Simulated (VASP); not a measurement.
**TiSe2: structure and properties in VASP**

Aim: relax TiSe2 with PBEsol, compute its properties on that cell and hold them against experiment. The steps: first try, full relaxation (PBEsol), second relaxation, density, ELF and potential (PBEsol), band structure (PBEsol), density of states (PBEsol), zone-centre phonons (PBEsol), optical spectrum (PBEsol), bands along the symmetry lines (PBEsol + SOC), band structure (HSE06) and band structure (TB-mBJ). The start is a cell from a database of measured crystal structures.

Calculated with VASP 6.6.1; PBEsol, no spin polarisation; plane waves and PAW (Ti_sv, Se), in the first sound run; inputs show where later runs differ.

The experiments to compare with:

“Effect of Cu intercalation and pressure on excitonic interaction in 1T-TiSe2” (2019, arxiv:1902.02046) reports for TiSe2, 1T high-temperature phase, by synchrotron single-crystal XRD (pristine single crystal, 300 K): lattice constant a (a, high-temperature phase) 3.5395 ± 0.0003 Å; lattice constant c (c, high-temperature phase) 6.0082 ± 0.0004 Å.

## Step 1: The structure

It takes space group P-3m1 (No. 164, trigonal). The conventional cell has a = 3.536 Å, b = 3.536 Å, c = 6.004 Å, α = 90.00°, β = 90.00°, γ = 120.00°. Nearest to Ti lie 6 Se at 2.55 Å. Nearest to Se lie 3 Ti at 2.55 Å. Farther neighbours and most contacts between anions are not listed.

## Step 2: First try

This run is made with a changed input; what comes of it follows.

File INCAR:

```
SYSTEM = TiSe2
PREC = Accurate
ENCUT = 400
EDIFF = 1E-06
NELM = 50
ISMEAR = 0
SIGMA = 0.05
LREAL = .FALSE.
ALGO = Normal
GGA = PS
NBANDS = 18
LASPH = .TRUE.
LORBIT = 11
LWAVE = .FALSE.
LCHARG = .FALSE.
KPAR = 2
IBRION = 2
NSW = 30
ISIF = 3
EDIFFG = -0.01
ISPIN = 2
NUPDOWN = 60
```

File POSCAR:

```
TiSe2
1.0
    3.5360000000      0.0000000000      0.0000000000
   -1.7680000000      3.0622658278      0.0000000000
    0.0000000000      0.0000000000      6.0040000000
Ti Se
1 2
Direct
    0.0000000000      0.0000000000      0.0000000000
    0.3333333333      0.6666666667      0.2552000000
    0.6666666667      0.3333333333      0.7448000000
```

File KPOINTS:

```
Automatic mesh
0
Gamma
7 7 4
0 0 0
```

Potentials, in the order of the species: Ti_sv and Se (PBE family, release 64).

Started as:

```bash
$ mpirun -np 2 vasp_std
```

What it wrote:

```text
[banner, memory and clock lines left out]
running    2 mpi-ranks, on    1 nodes
[...]
|                                                                             |
|           W    W    AA    RRRRR   N    N  II  N    N   GGGG   !!!           |
|           W    W   A  A   R    R  NN   N  II  NN   N  G    G  !!!           |
|           W    W  A    A  R    R  N N  N  II  N N  N  G       !!!           |
|           W WW W  AAAAAA  RRRRR   N  N N  II  N  N N  G  GGG   !            |
|           WW  WW  A    A  R   R   N   NN  II  N   NN  G    G                |
|           W    W  A    A  R    R  N    N  II  N    N   GGGG   !!!           |
|                                                                             |
|     You requested a magnetic or noncollinear calculation, but did not       |
|     specify the initial magnetic moment with the MAGMOM tag. Note that      |
|     a default of 20 will be used for all atoms. This ferromagnetic          |
|     setup may break the symmetry of the crystal, in particular it may       |
|     rule out finding an antiferromagnetic solution. Thence, we              |
|     recommend setting the initial magnetic moment manually or verifying     |
|     carefully that this magnetic setup is desired.                          |
|                                                                             |

|                                                                             |
|               ----> ADVICE to this user running VASP <----                  |
|                                                                             |
|     You enforced a specific xc type in the INCAR file but a different       |
|     [... a line on the potential file left out ...]
|     I HOPE YOU KNOW WHAT YOU ARE DOING!                                     |
|                                                                             |

 LDA part: xc-table for (Slater+PW92), standard interpolation
 POSCAR, INCAR and KPOINTS ok, starting setup
[...]
entering main loop
       N       E                     dE             d eps       ncg     rms          rms(c)
```

The job ended after 4.6 min (2 MPI ranks of Intel Xeon 6975P-C (Granite Rapids), shared host).

The logs omit lines about the potential files and the build; timing stands in the text.

The run was cut off at its time limit.

The fault in the input: moment fixed beyond the electrons at hand (ISPIN = 2 and NUPDOWN = 60). NUPDOWN must fit the electron count.

## Step 3: Full relaxation (PBEsol)

This step: PBEsol, no spin polarisation; plane waves and PAW (Ti_sv, Se) (VASP 6.6.1).

The start need not lie at this functional's minimum. ISIF = 3 frees volume, shape and positions, and EDIFFG sets the threshold on forces and stress at which the search stops.

INCAR, as its differences from that of step 2:

```diff
@@ -4,3 +4,3 @@
 EDIFF = 1E-06
-NELM = 50
+NELM = 100
 ISMEAR = 0
@@ -17,6 +17,4 @@
 IBRION = 2
-NSW = 30
+NSW = 60
 ISIF = 3
 EDIFFG = -0.01
-ISPIN = 2
-NUPDOWN = 60
```

POSCAR is that of step 2.

KPOINTS is that of step 2.

Started as:

```bash
$ mpirun -np 2 vasp_std
```

What it wrote:

```text
[banner, memory and clock lines left out]
running    2 mpi-ranks, on    1 nodes
 distrk:  each k-point on    1 cores,    2 groups
 distr:  one band on    1 cores,    1 groups

 POSCAR found type information on POSCAR TiSe
 POSCAR found :  2 types and       3 ions
 [... a notice as in an earlier step ...]

 LDA part: xc-table for (Slater+PW92), standard interpolation
 POSCAR, INCAR and KPOINTS ok, starting setup
 FFT: planning ... GRIDC
 FFT: planning ... GRID_SOFT
 FFT: planning ... GRID
 WAVECAR not read
 entering main loop
       N       E                     dE             d eps       ncg     rms          rms(c)
DAV:   1     0.178783623082E+03    0.17878E+03   -0.99819E+03  1008   0.108E+03
DAV:   2    -0.639039060138E+01   -0.18517E+03   -0.18019E+03  1118   0.305E+02
DAV:   3    -0.220636696047E+02   -0.15673E+02   -0.15395E+02  1404   0.883E+01
DAV:   4    -0.225821196252E+02   -0.51845E+00   -0.51744E+00  1280   0.150E+01
DAV:   5    -0.226006394305E+02   -0.18520E-01   -0.18513E-01  1510   0.252E+00    0.125E+01
DAV:   6    -0.210844656561E+02    0.15162E+01   -0.33513E+01  1132   0.440E+01    0.111E+01
DAV:   7    -0.197611528202E+02    0.13233E+01   -0.23167E+01  1292   0.324E+01    0.501E+00
DAV:   8    -0.194985317797E+02    0.26262E+00   -0.30510E+00  1102   0.134E+01    0.209E+00
DAV:   9    -0.194399592301E+02    0.58573E-01   -0.34507E-01  1126   0.449E+00    0.473E-01
DAV:  10    -0.194406110641E+02   -0.65183E-03   -0.23890E-02  1256   0.115E+00    0.269E-01
DAV:  11    -0.194411195474E+02   -0.50848E-03   -0.16402E-02  1430   0.826E-01    0.249E-01
DAV:  12    -0.194400528100E+02    0.10667E-02   -0.42181E-03  1338   0.430E-01    0.508E-02
DAV:  13    -0.194400400586E+02    0.12751E-04   -0.93931E-05  1228   0.641E-02    0.164E-02
DAV:  14    -0.194400412729E+02   -0.12142E-05   -0.51291E-06  1248   0.151E-02    0.929E-03
DAV:  15    -0.194400400090E+02    0.12638E-05   -0.67177E-06  1040   0.139E-02    0.153E-03
DAV:  16    -0.194400400430E+02   -0.33941E-07   -0.47137E-07   618   0.591E-03
   1 F= -.19440040E+02 E0= -.19439346E+02  d E =-.194400E+02
 curvature:   0.00 expect dE= 0.000E+00 dE for cont linesearch  0.000E+00
 trial: gam= 0.00000 g(F)=  0.301E-03 g(S)=  0.510E-01 ort = 0.000E+00 (trialstep = 0.100E+01)
 search vector abs. value=  0.513E-01
 bond charge predicted
       N       E                     dE             d eps       ncg     rms          rms(c)
DAV:   1    -0.199315914121E+02   -0.49155E+00   -0.10858E+01  1230   0.376E+01    0.606E+00
DAV:   2    -0.197441143299E+02    0.18748E+00   -0.47688E+00  1128   0.199E+01    0.336E+00
DAV:   3    -0.194846104204E+02    0.25950E+00   -0.23877E+00  1172   0.106E+01    0.173E+00
DAV:   4    -0.194413570815E+02    0.43253E-01   -0.32816E-01  1164   0.508E+00    0.531E-01
DAV:   5    -0.194462277620E+02   -0.48707E-02   -0.22976E-02  1288   0.118E+00    0.257E-01
DAV:   6    -0.194493102833E+02   -0.30825E-02   -0.44492E-03  1730   0.276E-01    0.174E-01
DAV:   7    -0.194502586202E+02   -0.94834E-03   -0.27176E-03  1212   0.332E-01    0.585E-02
DAV:   8    -0.194502536505E+02    0.49697E-05   -0.54301E-04  1394   0.171E-01    0.241E-02
DAV:   9    -0.194502588058E+02   -0.51553E-05   -0.16947E-05  1196   0.298E-02    0.157E-02
DAV:  10    -0.194502656402E+02   -0.68345E-05   -0.75140E-06  1136   0.208E-02    0.305E-03
DAV:  11    -0.194502664028E+02   -0.76254E-06   -0.14013E-06   912   0.570E-03
   2 F= -.19450266E+02 E0= -.19449494E+02  d E =-.102264E-01
[...]
3 F= -.19456396E+02 E0= -.19455686E+02  d E =-.163563E-01
[...]
4 F= -.19461084E+02 E0= -.19460464E+02  d E =-.468723E-02
[...]
5 F= -.19461570E+02 E0= -.19460987E+02  d E =-.517393E-02
[...]
6 F= -.19462102E+02 E0= -.19461489E+02  d E =-.531901E-03
[...]
7 F= -.19463364E+02 E0= -.19462640E+02  d E =-.179379E-02
[...]
8 F= -.19464179E+02 E0= -.19463303E+02  d E =-.260848E-02
 curvature:  -5.15 expect dE=-0.179E-03 dE for cont linesearch -0.523E-04
 ZBRENT: bracketing found
 ZBRENT: interpolating
 opt :   8.9121  next Energy=   -19.464223 (dE=-0.265E-02)
 bond charge predicted
       N       E                     dE             d eps       ncg     rms          rms(c)
DAV:   1    -0.194659355406E+02   -0.17563E-02   -0.66878E-02  1032   0.254E+00    0.352E-01
DAV:   2    -0.194674538271E+02   -0.15183E-02   -0.40248E-02  1172   0.162E+00    0.390E-01
DAV:   3    -0.194643477412E+02    0.31061E-02   -0.15725E-02  1184   0.890E-01    0.888E-02
DAV:   4    -0.194642118611E+02    0.13588E-03   -0.77214E-04  1310   0.214E-01    0.274E-02
DAV:   5    -0.194642188391E+02   -0.69780E-05   -0.44891E-05  1192   0.480E-02    0.193E-02
DAV:   6    -0.194642227141E+02   -0.38750E-05   -0.19134E-05  1582   0.283E-02    0.569E-03
DAV:   7    -0.194642228657E+02   -0.15170E-06   -0.60684E-07   688   0.567E-03
   9 F= -.19464223E+02 E0= -.19463362E+02  d E =-.265262E-02
 curvature:  -4.38 expect dE=-0.412E-04 dE for cont linesearch -0.412E-09
 trial: gam= 0.04748 g(F)=  0.187E-05 g(S)=  0.751E-05 ort = 0.237E-06 (trialstep = 0.259E+01)
 search vector abs. value=  0.108E-04
 reached required accuracy - stopping structural energy minimisation
```

Wall time 38 s (2 MPI ranks); peak memory 0.32 GiB; 75 s of CPU time.

OUTCAR, selected parts (step 3):

```text
ion  position               nearest neighbor table
   1  0.000  0.000  0.000-   2 2.55   3 2.55   3 2.55   2 2.55   3 2.55   2 2.55
   2  0.333  0.667  0.255-   1 2.55   1 2.55   1 2.55
   3  0.667  0.333  0.745-   1 2.55   1 2.55   1 2.55

  LATTYP: Found a hexagonal cell.
 ALAT       =     3.5360000000
 C/A-ratio  =     1.6979638009

 Subroutine GETGRP returns: Found 12 space group operations
 (whereof 12 operations were pure point group operations)

The static configuration has the point symmetry D_3d.

 Found     28 irreducible k-points:

   k-points           NKPTS =     28   k-points in BZ     NKDIM =     28   number of bands    NBANDS=     18

   dimension x,y,z NGX =    24 NGY =   24 NGZ =   40
   dimension x,y,z NGXF=    48 NGYF=   48 NGZF=   80

   ENCUT  =  400.0 eV  29.40 Ry    5.42 a.u.   5.77  5.77  9.79*2*pi/ulx,y,z

   NELECT =      24.0000    total number of electrons

 k-points in reciprocal lattice and weights: Automatic mesh
   0.00000000  0.00000000  0.00000000       0.005
   0.14285714  0.00000000  0.00000000       0.031
   0.28571429 -0.00000000  0.00000000       0.031
   0.42857143 -0.00000000  0.00000000       0.031
   0.14285714  0.14285714  0.00000000       0.031
   0.28571429  0.14285714  0.00000000       0.061
   0.42857143  0.14285714  0.00000000       0.031
   0.28571429  0.28571429  0.00000000       0.031
   0.00000000  0.00000000  0.25000000       0.010
[...]
0.42857143  0.14285714  0.50000000       0.031
   0.28571429  0.28571429  0.50000000       0.031

 average (electrostatic) potential at core
       1 -76.0535       2 -52.7117       3 -52.7117

 E-fermi :   5.2306

 k-point     1 :       0.0000    0.0000    0.0000
  band No.  band energies     occupation
    ...
      5      -9.0006      2.00000
      6      -7.4239      2.00000
      7      -0.4743      2.00000
      8       2.9702      2.00000
      9       2.9702      2.00000
     10       5.5060      0.00000
     11       5.7378      0.00000
     12       5.7378      0.00000
     13       5.7880      0.00000
     14       5.8543      0.00000
    ...

 k-point     2 :       0.1429    0.0000    0.0000
  band No.  band energies     occupation
    ...
      7      -0.1653      2.00000
      8       2.4509      2.00000
      9       3.0257      2.00000
     10       3.9758      2.00000
     11       4.8413      2.00000
     12       5.2581      0.43575
     13       5.6735      0.00000
     14       6.3630      0.00000
     15       6.5220      0.00000
     16       8.3251      0.00000
    ...

 k-point     3 :       0.2857   -0.0000    0.0000
  band No.  band energies     occupation
    ...
      8       1.3638      2.00000
      9       1.9968      2.00000
     10       3.0723      2.00000
     11       4.0688      2.00000
     12       4.1346      2.00000
     13       5.4470      0.00000
     14       6.6903      0.00000
     15       6.7711      0.00000
     16       8.6982      0.00000
     17       8.8163      0.00000
    ...

  Total       -0.0126946     -0.0126946      0.0120371     -0.0000000      0.0000000      0.0000000
  in kB       -0.3293448     -0.3293448      0.3122869     -0.0000000      0.0000000      0.0000000
  external PRESSURE =      -0.1154675 kB  Pullay stress =       0.0000000 kB

  energy-cutoff  :      400.00
  volume of cell :       61.76
      direct lattice vectors                 reciprocal lattice vectors
     3.473951510 -0.000000000  0.000000000     0.287856637  0.166194107 -0.000000000
    -1.736975755  3.008530259 -0.000000000     0.000000000  0.332388214  0.000000000
     0.000000000 -0.000000000  5.908806012    -0.000000000  0.000000000  0.169238929

 POSITION                                       TOTAL-FORCE (eV/Angst)
 -----------------------------------------------------------------------------------
      0.00000      0.00000      0.00000         0.000000     -0.000000      0.000000
     -0.00000      2.00569      1.54590         0.000000     -0.000000      0.004408
      1.73698      1.00284      4.36291        -0.000000      0.000000     -0.004408
 -----------------------------------------------------------------------------------
    total drift:                                0.000000      0.000000     -0.000000

  FREE ENERGIE OF THE ION-ELECTRON SYSTEM (eV)
  ---------------------------------------------------
  free  energy   TOTEN  =       -19.4642228657 eV

  energy  without entropy=      -19.4625002069  energy(sigma->0) =      -19.46336154

 reached required accuracy - stopping structural energy minimisation

 total charge
# of ion       s       p       d       tot
------------------------------------------
    1        2.183   6.170   1.875  10.228
    2        1.475   2.346   0.040   3.861
    3        1.475   2.346   0.040   3.861
--------------------------------------------------
tot          5.133  10.862   1.954  17.949

[... 3 further parts left out ...]
```

This run has no spin polarisation, although Ti can carry a moment. The k-mesh is coarse for a metal. The bonds form layers, held to each other by dispersion, which PBEsol lacks, so the spacing between them is unreliable. The PAW data sets were made with PBE, which is usual practice but a small mismatch for other functionals. The run keeps the 12 symmetry operations of its start, so it cannot find a distortion of lower symmetry.

Step by step:

```csv
step,energy less that of the first step (eV),largest force (eV/Å),pressure (GPa),volume (Å³)
1,0.0000,0.0559,-2.39,65.01
2,-0.0102,0.4059,1.83,62.01
3,-0.0164,0.2256,0.15,63.12
4,-0.0210,0.1014,-0.01,62.86
5,-0.0215,0.0473,-0.08,62.75
6,-0.0221,0.0427,-0.08,62.64
7,-0.0233,0.0291,-0.06,62.30
8,-0.0241,0.0025,-0.02,61.63
9,-0.0242,0.0044,-0.01,61.76
```

| conventional cell, symmetrised | before | after | change |
| --- | --- | --- | --- |
| a (Å) | 3.536 | 3.474 | -1.8 % |
| b (Å) | 3.536 | 3.474 | -1.8 % |
| c (Å) | 6.004 | 5.909 | -1.6 % |
| volume (Å³/atom) | 21.67 | 20.59 | -5.0 % |

The atoms that moved most (Å, as changes of fractional coordinates times the final cell):

| atom | dx | dy | dz | length |
| --- | --- | --- | --- | --- |
| Se2 | 0.000 | 0.000 | 0.038 | 0.038 |
| Se3 | 0.000 | 0.000 | -0.038 | 0.038 |

Final coordinates:

```cif
data_structure
_symmetry_space_group_name_H-M 'P 1'
_symmetry_Int_Tables_number 1
_cell_length_a 3.4740
_cell_length_b 3.4740
_cell_length_c 5.9088
_cell_angle_alpha 90.000
_cell_angle_beta 90.000
_cell_angle_gamma 120.000
_cell_volume 61.76
loop_
_atom_site_label
_atom_site_type_symbol
_atom_site_fract_x
_atom_site_fract_y
_atom_site_fract_z
_atom_site_occupancy
Ti1 Ti 0.00000 0.00000 0.00000 1
Se2 Se 0.33333 0.66667 0.26163 1
Se3 Se 0.66667 0.33333 0.73837 1
```

This step gave:

| Property | Result |
| --- | --- |
| electrons | 24 |
| bands | 18 |
| irreducible k-points | 28 |
| symmetry operations | 12 |
| free energy (TOTEN) | -19.46 eV |
| energy at zero smearing | -19.46 eV |
| Fermi energy | 5.231 eV |
| pressure | -0.01155 GPa |
| metallic | yes |
| SCF cycles over all ionic steps | 82 |

It ends with a largest force of 0.004 eV/Å and a pressure of -0.01 GPa. The volume lies -5.0 % from that of the database's start, which holds the thermal and zero-point expansion of its experiment.

(Part 1 of 7 ends here.)

[Lines on the potential files, build, host, timing and source positions are cut from VASP's logs without a mark.]

[Logs are printed without paths, hosts, clocks, repeated set-up lines and the standing remarks that a program may print on its own settings, such as how far it seeks lower states.]

[Hosts, paths, dates, database ids (printed as entryN), source tags and the programs' standing remarks are cut or masked in the printed files.]

[A measured line is paired with the nearest computed mode of its activity, which favours agreement.]

[In band tables of VASP the shares of atoms and orbitals are scaled to a sum of 1 inside the atoms' spheres.]
